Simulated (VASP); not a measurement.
Input of a VASP 6.6.1 run:

INCAR

```
PREC = Accurate
ENCUT = 520
EDIFF = 1E-6
ISMEAR = 0
SIGMA = 0.05
LREAL = F
LASPH = T
NELM = 80
ALGO = Normal
ISIF = 2
LWAVE = F
LCHARG = T
LDIPOL = T
IDIPOL = 3
DIPOL = 0.5 0.5 0.500
GGA = PE
LELF = T
LVHAR = T
LVACPOTAV = T
```

KPOINTS

```
Automatic mesh
0
Gamma
  7 7 1
```

The input POSCAR:

```
NbRu3
1.0
    3.8800000000      0.0000000000      0.0000000000
    0.0000000000      3.8800000000      0.0000000000
    0.0000000000      0.0000000000     24.7000000000
Ru Nb
9 3
Direct
    0.0000000000      0.5000000000      0.3036437247
    0.5000000000      0.0000000000      0.3036437247
    0.5000000000      0.5000000000      0.3821862348
    0.0000000000      0.5000000000      0.4607287449
    0.5000000000      0.0000000000      0.4607287449
    0.5000000000      0.5000000000      0.5392712551
    0.0000000000      0.5000000000      0.6178137652
    0.5000000000      0.0000000000      0.6178137652
    0.5000000000      0.5000000000      0.6963562753
    0.0000000000      0.0000000000      0.3821862348
    0.0000000000      0.0000000000      0.5392712551
    0.0000000000      0.0000000000      0.6963562753
```

Potentials or basis: VASP PAW PBE potentials, release 64 (Ru_pv, Nb_sv).

The run is started by

```console
$ cat potpaw_PBE.64/Ru_pv/POTCAR potpaw_PBE.64/Nb_sv/POTCAR > POTCAR
$ mpirun -np 1 vasp_std > vasp.out
```

Question: Predict the work function of the upper face.

Answer: 4.66 eV.

Question: What does it give for the work function of the lower face?

Answer: 4.65 eV.

Question: What does it give for the band gap on the k mesh?

Answer: None (metal or under the smearing width).

Question: Predict the largest force.

Answer: 1.022 eV/Å.

Forces in eV/Å, atoms in the order of the input:
```
Ru   0.000  0.000  0.544
Ru   0.000  0.000  0.544
Ru   0.000  0.000 -0.449
Ru   0.000  0.000 -0.098
Ru   0.000  0.000 -0.098
Ru   0.000  0.000  0.091
Ru   0.000  0.000  0.505
Ru   0.000  0.000  0.505
Ru   0.000  0.000  0.137
Nb   0.000  0.000 -0.601
Nb   0.000  0.000 -0.057
Nb   0.000  0.000 -1.022
```

The VASP run behind this needed 29 min of wall time on one MPI rank of AMD EPYC 7R13 (Zen 3). The host was shared with other jobs, which can slow a run.
